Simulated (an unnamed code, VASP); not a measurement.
**TiNCl: VASP beside the unnamed code**

Aim: how closely do two programs agree when they are given the same cell, functional and k mesh? The cell is taken from a series of runs on this material, whose earlier steps may have relaxed, scaled, displaced or heated it; both programs get it as it stands.

Method: plane waves, with VASP 6.6.1 beside it; LDA, in the unnamed code.

### Step 1. Starting point

Symmetry: Pmmn, No. 59, orthorhombic system. Conventional cell: a = 3.258 Å, b = 3.937 Å, c = 7.803 Å, α = 90.00°, β = 90.00°, γ = 90.00°. Nearest to Ti lie 4 N at 2.01 Å and 2 Cl at 2.42 Å. Nearest to N lie 4 Ti at 2.01 Å. Nearest to Cl lie 2 Ti at 2.42 Å. Farther neighbours and most contacts between anions are not listed.

### Step 2. VASP: single point, LDA, pair 1

A single point takes one fixed geometry, so differences don't come from the geometry; what else differs is listed under the comparison.

Lines of VASP's logs that name or quote its potential files are left out.

Input file INCAR:

```
SYSTEM = TiNCl
PREC = Accurate
ENCUT = 600
EDIFF = 1E-06
NELM = 120
ISMEAR = 0
SIGMA = 0.08
LREAL = .FALSE.
ALGO = Normal
GGA = PW92
NBANDS = 30
LASPH = .TRUE.
LORBIT = 11
LWAVE = .FALSE.
LCHARG = .FALSE.
ISIF = 2
GGA_COMPAT = .FALSE.
EFERMI = MIDGAP
KPAR = 2
```

Input file POSCAR:

```
TiNCl
1.0
    0.0000000000      2.3037538900      2.3037538900
   -3.9370000000      0.0000000000      0.0000000000
    0.0000000000     -5.5175542100      5.5175542100
Ti N Cl
2 2 2
Direct
    0.0000000000      0.5000000000      0.1000000000
    0.5000000000      0.0000000000      0.9000000000
    0.5000000000      0.5000000000      0.9500000000
    0.0000000000      0.0000000000      0.0500000000
    0.5000000000      0.5000000000      0.3300000000
    0.0000000000      0.0000000000      0.6700000000
```

Input file KPOINTS:

```
Automatic mesh
0
Gamma
12 8 4
0 0 0
```

Potentials, in the order of the species: Ti_sv, N and Cl (LDA family, release 64).

Command:

```
mpirun -np 2 vasp_std
```

Numbers of over 12 decimals in the logs are rounded to 6 here.

Output:

```text
[banner, memory and clock lines left out]
running    2 mpi-ranks, on    1 nodes
 distrk:  each k-point on    1 cores,    2 groups
 distr:  one band on    1 cores,    1 groups

 POSCAR found type information on POSCAR TiN Cl
 POSCAR found :  3 types and       6 ions
|                                                                             |
|               ----> ADVICE to this user running VASP <----                  |
|                                                                             |
|     You enforced a specific xc type in the INCAR file but a different       |
|     [... a line on the potential file left out ...]
|     I HOPE YOU KNOW WHAT YOU ARE DOING!                                     |
|                                                                             |

 LDA part: xc-table for (Slater(with rela. corr.)+PW92), standard interpolation
 POSCAR, INCAR and KPOINTS ok, starting setup
 FFT: planning ... GRIDC
 FFT: planning ... GRID_SOFT
 FFT: planning ... GRID
 WAVECAR not read
 entering main loop
       N       E                     dE             d eps       ncg     rms          rms(c)
DAV:   1     0.624553108208E+03    0.62455E+03   -0.25325E+04  6300   0.186E+03
DAV:   2     0.427878381895E+02   -0.58177E+03   -0.55926E+03  6636   0.526E+02
DAV:   3    -0.564892264419E+02   -0.99277E+02   -0.95854E+02 10486   0.180E+02
DAV:   4    -0.634473406792E+02   -0.69581E+01   -0.69443E+01  9346   0.468E+01
DAV:   5    -0.638376174424E+02   -0.39028E+00   -0.39020E+00  8700   0.949E+00    0.280E+01
DAV:   6    -0.516291413248E+02    0.12208E+02   -0.10946E+02  8026   0.784E+01    0.139E+01
DAV:   7    -0.502063417180E+02    0.14228E+01   -0.26294E+01  8242   0.382E+01    0.839E+00
DAV:   8    -0.497763459982E+02    0.43000E+00   -0.41367E+00  8262   0.168E+01    0.310E+00
DAV:   9    -0.497298094587E+02    0.46537E-01   -0.33554E-01  8762   0.438E+00    0.166E+00
DAV:  10    -0.497104691625E+02    0.19340E-01   -0.24417E-01  8328   0.394E+00    0.616E-01
DAV:  11    -0.497078677800E+02    0.26014E-02   -0.17528E-02  8196   0.101E+00    0.140E-01
DAV:  12    -0.497078336607E+02    0.34119E-04   -0.10600E-03  9694   0.256E-01    0.499E-02
DAV:  13    -0.497078439423E+02   -0.10282E-04   -0.90116E-05  8804   0.592E-02    0.151E-02
DAV:  14    -0.497078434699E+02    0.47248E-06   -0.12201E-05  9158   0.251E-02    0.516E-03
DAV:  15    -0.497078436639E+02   -0.19409E-06   -0.29952E-06  5294   0.132E-02
   1 F= -.49707844E+02 E0= -.49707844E+02  d E =-.236044E-07
```

From OUTCAR (step 2):

```text
ion  position               nearest neighbor table
   1  0.000  0.500  0.100-   3 2.01   3 2.01   4 2.01   4 2.01   5 2.42   5 2.42
   2  0.500  0.000  0.900-   4 2.01   4 2.01   3 2.01   3 2.01   6 2.42   6 2.42
   3  0.500  0.500  0.950-   1 2.01   1 2.01   2 2.01   2 2.01
   4  0.000  0.000  0.050-   2 2.01   2 2.01   1 2.01   1 2.01
   5  0.500  0.500  0.330-   1 2.42   1 2.42
   6  0.000  0.000  0.670-   2 2.42   2 2.42

  LATTYP: Found a simple orthorhombic cell.
 ALAT       =     3.2579999956
 B/A-ratio  =     1.2084100692
 C/A-ratio  =     2.3950276260

 Subroutine GETGRP returns: Found  8 space group operations
 (whereof  4 operations were pure point group operations)

The static configuration has the point symmetry C_2v.
 The point group associated with its full space group is D_2h.

 Found    105 irreducible k-points:

   k-points           NKPTS =    105   k-points in BZ     NKDIM =    105   number of bands    NBANDS=     30

   dimension x,y,z NGX =    28 NGY =   32 NGZ =   64
   dimension x,y,z NGXF=    56 NGYF=   64 NGZF=  128

   ENCUT  =  600.0 eV  44.10 Ry    6.64 a.u.   6.51  7.86 15.58*2*pi/ulx,y,z

   NELECT =      48.0000    total number of electrons

 k-points in reciprocal lattice and weights: Automatic mesh
   0.00000000  0.00000000  0.00000000       0.003
   0.08333333  0.00000000  0.00000000       0.005
   0.16666667  0.00000000  0.00000000       0.005
   0.25000000  0.00000000  0.00000000       0.005
   0.33333333  0.00000000  0.00000000       0.005
   0.41666667  0.00000000  0.00000000       0.005
   0.50000000  0.00000000  0.00000000       0.003
   0.00000000  0.12500000  0.00000000       0.005
   0.08333333  0.12500000  0.00000000       0.010
[...]
0.41666667  0.50000000  0.50000000       0.005
   0.50000000  0.50000000  0.50000000       0.003

 average (electrostatic) potential at core
       1 -77.6774       2 -77.6774       3 -63.9376       4 -63.9376       5 -95.4061
       6 -95.4061

 E-fermi :   3.8955

 k-point     1 :       0.0000    0.0000    0.0000
  band No.  band energies     occupation
    ...
     20       1.2674      2.00000
     21       1.6362      2.00000
     22       1.8971      2.00000
     23       2.7915      2.00000
     24       3.6353      2.00000
     25       4.1558      0.00000
     26       5.2518      0.00000
     27       5.7384      0.00000
     28       5.7528      0.00000
     29       5.8455      0.00000
    ...

 k-point     2 :       0.0833    0.0000    0.0000
  band No.  band energies     occupation
    ...
     20       1.2761      2.00000
     21       1.3049      2.00000
     22       2.0066      2.00000
     23       2.5044      2.00000
     24       3.2350      2.00000
     25       4.5140      0.00000
     26       5.3809      0.00000
     27       5.7249      0.00000
     28       5.8432      0.00000
     29       5.8461      0.00000
    ...

 k-point     3 :       0.1667    0.0000    0.0000
  band No.  band energies     occupation
    ...
     20       1.1141      2.00000
     21       1.2773      2.00000
     22       2.0444      2.00000
     23       2.1340      2.00000
     24       2.6831      2.00000
     25       4.9684      0.00000
     26       5.5595      0.00000
     27       5.6841      0.00000
     28       5.8517      0.00000
     29       5.9245      0.00000
    ...

  Total       -3.5291618     -2.8315094     -2.8315094      0.0000000     -0.7919517      0.0000000
  in kB      -56.4942246    -45.3263226    -45.3263226      0.0000000    -12.6774285      0.0000000
  external PRESSURE =     -49.0489566 kB  Pullay stress =       0.0000000 kB

  energy-cutoff  :      600.00
  volume of cell :      100.09
      direct lattice vectors                 reciprocal lattice vectors
     0.000000000  2.303753890  2.303753890     0.000000000  0.217037072  0.217037072
    -3.937000000  0.000000000  0.000000000    -0.254000508  0.000000000  0.000000000
     0.000000000 -5.517554210  5.517554210     0.000000000 -0.090619862  0.090619862

 POSITION                                       TOTAL-FORCE (eV/Angst)
 -----------------------------------------------------------------------------------
     -1.96850     -0.55176      0.55176         0.000000      0.532662     -0.532662
      0.00000     -3.81392      6.11768         0.000000     -0.532662      0.532662
     -1.96850     -4.08980      6.39355         0.000000     -0.213944      0.213944
      0.00000     -0.27588      0.27588         0.000000      0.213944     -0.213944
     -1.96850     -0.66892      2.97267         0.000000      0.018330     -0.018330
      0.00000     -3.69676      3.69676         0.000000     -0.018330      0.018330
 -----------------------------------------------------------------------------------
    total drift:                               -0.000000     -0.000000      0.000000

  FREE ENERGIE OF THE ION-ELECTRON SYSTEM (eV)
  ---------------------------------------------------
  free  energy   TOTEN  =       -49.7078436639 eV

  energy  without entropy=      -49.7078436403  energy(sigma->0) =      -49.70784365

 total charge
# of ion       s       p       d       tot
------------------------------------------
    1        2.211   6.254   1.879  10.343
    2        2.211   6.254   1.879  10.343
    3        1.259   2.446   0.000   3.705
    4        1.259   2.446   0.000   3.705
    5        1.601   3.504   0.000   5.105
    6        1.601   3.504   0.000   5.105
--------------------------------------------------
tot         10.140  24.408   3.757  38.306

[... 3 further parts left out ...]
```

The run ends at a pressure of -4.90 GPa, with forces up to 0.75 eV/Å.

### Step 3. The unnamed code: single point, LDA, pair 1

The unnamed code runs on its default PAW (the set named soft_2) files.

The same cell, functional (in two slightly different forms), mesh and smearing now go to the unnamed code, which takes its cutoff from its data sets.

Input file input.yaml:

```yaml
crystal:
  lattice:
    - [0.0, 2.30375389, 2.30375389]
    - [-3.937, 0.0, 0.0]
    - [0.0, -5.51755421, 5.51755421]
  atoms:
    - { symbol: Ti, position: [0.0, 0.5, 0.1] }
    - { symbol: Ti, position: [0.5, 0.0, 0.9] }
    - { symbol: "N", position: [0.5, 0.5, 0.95] }
    - { symbol: "N", position: [0.0, 0.0, 0.05] }
    - { symbol: Cl, position: [0.5, 0.5, 0.33] }
    - { symbol: Cl, position: [0.0, 0.0, 0.67] }
kpoints:
  mp_grid: { grid: [12, 8, 4] }
  band_path:
    path:
      - [[0.0, 0.0, 0.0], [0.5, 0.0, 0.0], [0.5, 0.5, 0.0], [0.0, 0.5, 0.0], [0.0, 0.0, 0.0], [0.0, 0.0, 0.5], [0.5, 0.0, 0.5], [0.5, 0.5, 0.5], [0.0, 0.5, 0.5], [0.0, 0.0, 0.5]]
      - [[0.5, 0.0, 0.0], [0.5, 0.0, 0.5]]
      - [[0.0, 0.5, 0.0], [0.0, 0.5, 0.5]]
      - [[0.5, 0.5, 0.0], [0.5, 0.5, 0.5]]
    npoints: 10
hamiltonian:
  xc: lda
scf:
  occupations: { method: gaussian, width: 0.08 }
  n_extra_bands: 24
  max_iter: 150
output:
  eigenvalues: true
  forces: true
  stress: true
  fatbands: true
  write_density: true
  write_potential: true
  elf: true
  volumetric_format: npy
```

Command:

```
dft run input.yaml --threads 4 --pin off --max-ram 9216MiB --backend cpu --events-out ev --progress --plain --runs-dir out
```

Output:

```text
scf.n_extra_bands = 24 over 24 filled bands (N_el = 48.0): the run solves 48 bands
Engine: dft, aarch64-unknown-linux-gnu
Pseudopotentials: kind: paw
Pseudopotential: Ti, paw, valence charge 12, recommended cutoff 420 eV (normal), Ti.paw
Pseudopotential: N, paw, valence charge 5, recommended cutoff 420 eV (normal), N.paw
Pseudopotential: Cl, paw, valence charge 7, recommended cutoff 420 eV (normal), Cl.paw
Functional definition: SPW92
  exchange = slater_x
  correlation = pw_c
Crystal: 6 atoms, lattice volume = 100.087 Å³
Basis set: ecut = 420 eV, 1977 PW (Γ)
Bands: 48, of which v1, the nominal top of the filled ones, is band 24 counted from 1 (23 counted from 0)
Symmetry: 8 space group operations
Space group: Pmmn (ITA 59), of the structure as read, at distance tolerance 4.6e-5 Å
k-points: 105 of 384
Non-local potential: Ti, projectors of the file, l = 0: 3, l = 1: 2, l = 2: 3, l = 3: 1
Non-local potential: N, projectors of the file, l = 0: 2, l = 1: 2, l = 2: 1
Non-local potential: Cl, projectors of the file, l = 0: 2, l = 1: 2, l = 2: 2
PAW form: soft (Blöchl's): semilocal exchange-correlation on the pseudo side does not see the compensation charge
PAW frozen core: Ti, regenerated for the run's functional, and the local potential with it (the file was generated under x = pbe(κ = 0.804, μ = 0.219515), c = pbe(β = 0.066725))
PAW frozen core: N, regenerated for the run's functional, and the local potential with it (the file was generated under x = pbe(κ = 0.804, μ = 0.219515), c = pbe(β = 0.066725))
PAW frozen core: Cl, regenerated for the run's functional, and the local potential with it (the file was generated under x = pbe(κ = 0.804, μ = 0.219515), c = pbe(β = 0.066725))
PAW one-centre angular grid: Ti, 590 points (default); XC on 64 Gauss nodes
PAW one-centre angular grid: N, 110 points (default); XC on 64 Gauss nodes
PAW one-centre angular grid: Cl, 110 points (default); XC on 64 Gauss nodes
Initial density: superposition of atomic densities (neutral atoms: chi_scale 0, normalization atom), corrected by the library's trained network
Initial wavefunctions: pseudopotential atomic-orbital guess
Functional: x = slater, c = lda
SCF iter   1: F=—  HF=-7746.360867 eV  |F-HF|=—  |Δ(HF+E_count)|=         —  Δρ=9.86e-3  dr2=1.26e-1  ethr=1.77e-3  ⟨swp⟩=5.7  Hψ=23049  notcnv=0  defer=688
preconditioner: auto → Resta (q_TF=auto, 2.414 Å⁻¹)  ε∞=3.3  [insulator: Δε(μ)=0.439 eV  Ē_g=13.888 eV  σ=0.080 eV  W_gap=1.00  n_scr=20 (ndim 8)  ℏωp=21.0 eV  f_vac=0.109  D(μ)=0.00/eV (n_scr^D=0)  ε∞_Penn≈3.3]
SCF iter   2: F=—  HF=-7746.343525 eV  |F-HF|=—  |Δ(HF+E_count)|=   1.73e-2  Δρ=7.41e-3  dr2=5.01e-2  ethr=2.62e-4  ⟨swp⟩=2.0  Hψ=6567  notcnv=0  defer=1744
SCF iter   3: F=—  HF=-7746.335564 eV  |F-HF|=—  |Δ(HF+E_count)|=   7.96e-3  Δρ=3.07e-3  dr2=8.15e-3  ethr=1.04e-4  ⟨swp⟩=2.0  Hψ=5201  notcnv=0  defer=1744
SCF iter   4: F=—  HF=-7746.334137 eV  |F-HF|=—  |Δ(HF+E_count)|=   1.43e-3  Δρ=1.04e-3  dr2=1.02e-3  ethr=1.70e-5  ⟨swp⟩=2.3  Hψ=4533  notcnv=0  defer=1744
SCF iter   5: F=—  HF=-7746.333973 eV  |F-HF|=—  |Δ(HF+E_count)|=   1.63e-4  Δρ=2.71e-4  dr2=7.62e-5  ethr=2.12e-6  ⟨swp⟩=2.2  Hψ=4106  notcnv=0  defer=1744
SCF iter   6: F=—  HF=-7746.333977 eV  |F-HF|=—  |Δ(HF+E_count)|=   3.77e-6  Δρ=5.93e-5  dr2=4.83e-6  ethr=1.59e-7  ⟨swp⟩=2.2  Hψ=4825  notcnv=0  defer=1744
SCF iter   7: F=—  HF=-7746.333979 eV  |F-HF|=—  |Δ(HF+E_count)|=   2.17e-6  Δρ=2.08e-5  dr2=4.65e-7  ethr=1.01e-8  ⟨swp⟩=2.0  Hψ=4855  notcnv=0  defer=1744
SCF iter   8: F=-7746.333979 eV  HF=-7746.333979 eV  |F-HF|=5.10e-9  |Δ(HF+E_count)|=   2.69e-8  Δρ=3.17e-6  dr2=1.15e-8  ethr=2.08e-10  ⟨swp⟩=15.9  Hψ=37000  notcnv=0
SCF 1 converged in 8 iterations: F = -7746.333979 eV  dr2 = 1.15e-8
  greatest PAW one-centre occupation: 0.999 electrons in one spin orbital (limit 2), on the Ti atom at site 1 (counted from 0), in its partial waves of l = 0
NSCF: frozen V_eff on 124 k-points
SCF converged after 8 iterations
Free energy (F): -7746.333979 eV
Harris-Foulkes:  -7746.333979 eV  (|F-HF|=5.10e-9)
Internal energy: -7746.333979 eV  (E = F + TS)
E sigma→0 (E₀):  -7746.333979 eV
Entropy (-TS):   -0.000000 eV (-0.000 meV/atom)
Fermi energy:    6.620172 eV
--- Per-component energies (eV) ---
  E_band       = -509.234773
  E_kinetic    = 1126.177036
  E_local      = -4984.813168  (includes V_loc(G=0)·N_el)
  E_nonlocal   = 170.886714
  E_hartree    = 2095.723438
  E_xc         = -525.172170
  E_vxc        = -639.579337  (∫ρ·V_xc dr)
  E_paw        = -3480.272343  (= ΣΔE_a)
  E_vpaw       = -373.355899  (= ΣTr[D̂ρ^β])
  E_aug_tail   = 0.000663  (compensation charges beyond the density's cutoff)
  E_ewald      = -2150.057121
  E_core_change = 1.192972  (= ΣΔE_core)
  E_smearing   = -0.000000  (= −TS)
  E_closure    = -0.000000  (closes the sum)
  Σ components = -7746.333979   (vs F -7746.333979, Δ=0.00e0)
--- Forces (eV/Å), atoms counted from 1 ---
  atom   1  Ti     0.00000000     0.57124999    -0.57124999
  atom   2  Ti     0.00000000    -0.57124999     0.57124999
  atom   3  N      0.00000000    -0.23176508     0.23176508
  atom   4  N      0.00000000     0.23176508    -0.23176508
  atom   5  Cl     0.00000000     0.01908053    -0.01908053
  atom   6  Cl     0.00000000    -0.01908053     0.01908053
  max |Σ_I F_I| component: 1.11e-16 eV/Å
--- Stress (GPa, compression-positive) ---
       -5.987933      -0.000000      -0.000000
       -0.000000      -4.702487      -1.330583
       -0.000000      -1.330583      -4.702487
  P = ⅓ Tr σ = -5.1310 GPa (-51.310 kbar)
--- Band table (eV; the first three rows and the last of 105) ---
  k-point 0: bands = [... 20 lower, 4.3541, 4.6191, 5.5117, 6.3537, 6.8868, 7.9852, 8.4722, 8.4766, ... 20 higher]
  k-point 1: bands = [... 20 lower, 4.4122, 4.4308, 5.4553, 6.3534, 6.8869, 7.9795, 8.4180, 8.4679, ... 20 higher]
  k-point 2: bands = [... 20 lower, 4.1067, 4.5122, 5.3915, 6.3534, 6.8870, 7.9738, 8.3692, 8.4631, ... 20 higher]
  k-point 104: bands = [... 20 lower, 3.9074, 3.9074, 4.2820, 4.2820, 8.3097, 8.3097, 8.4287, 8.4287, ... 20 higher]
```

The job ended after 12 s (4 threads of Arm Neoverse V2, shared host; peak memory 0.72 GiB).

### Step 4. Side by side

Known differences besides the potentials themselves: the cutoff is 420 eV in the unnamed code and 600 eV in VASP; VASP's log shows a relativistic correction to its local exchange, the unnamed code's none. Total energies have different zeros and are not compared.

The two programs side by side:

| quantity | unnamed code | VASP | difference |
| --- | --- | --- | --- |
| pressure (GPa) | -5.13 | -4.90 | -0.23 |
| gap on the k mesh (eV) | 0.533 | 0.520 | +0.013 |

Forces (eV/Å; atoms numbered as in POSCAR):

```csv
atom,"unnamed code x, y, z","VASP x, y, z"
Ti1,"0.000, 0.571, -0.571","0.000, 0.533, -0.533"
Ti2,"0.000, -0.571, 0.571","0.000, -0.533, 0.533"
N3,"0.000, -0.232, 0.232","0.000, -0.214, 0.214"
N4,"0.000, 0.232, -0.232","0.000, 0.214, -0.214"
Cl5,"0.000, 0.019, -0.019","0.000, 0.018, -0.018"
Cl6,"0.000, -0.019, 0.019","0.000, -0.018, 0.018"
```

The forces differ by 20 meV/Å r.m.s., which is 7.4 % of the r.m.s. force of 0.271 eV/Å (both taken over all components). A gap on the mesh is an upper bound, since the band edges may lie between its points.

[end of part 1 of 2]

[Lines on the potential files, build, host, timing and source positions are cut from VASP's logs without a mark.]

[Logs are printed without paths, hosts, clocks, repeated set-up lines and the standing remarks that a program may print on its own settings, such as how far it seeks lower states.]

[Hosts, paths, dates, database ids (printed as entryN), source tags and the programs' standing remarks are cut or masked in the printed files.]

[VASP runs that did not converge can be left out without a line of their own.]
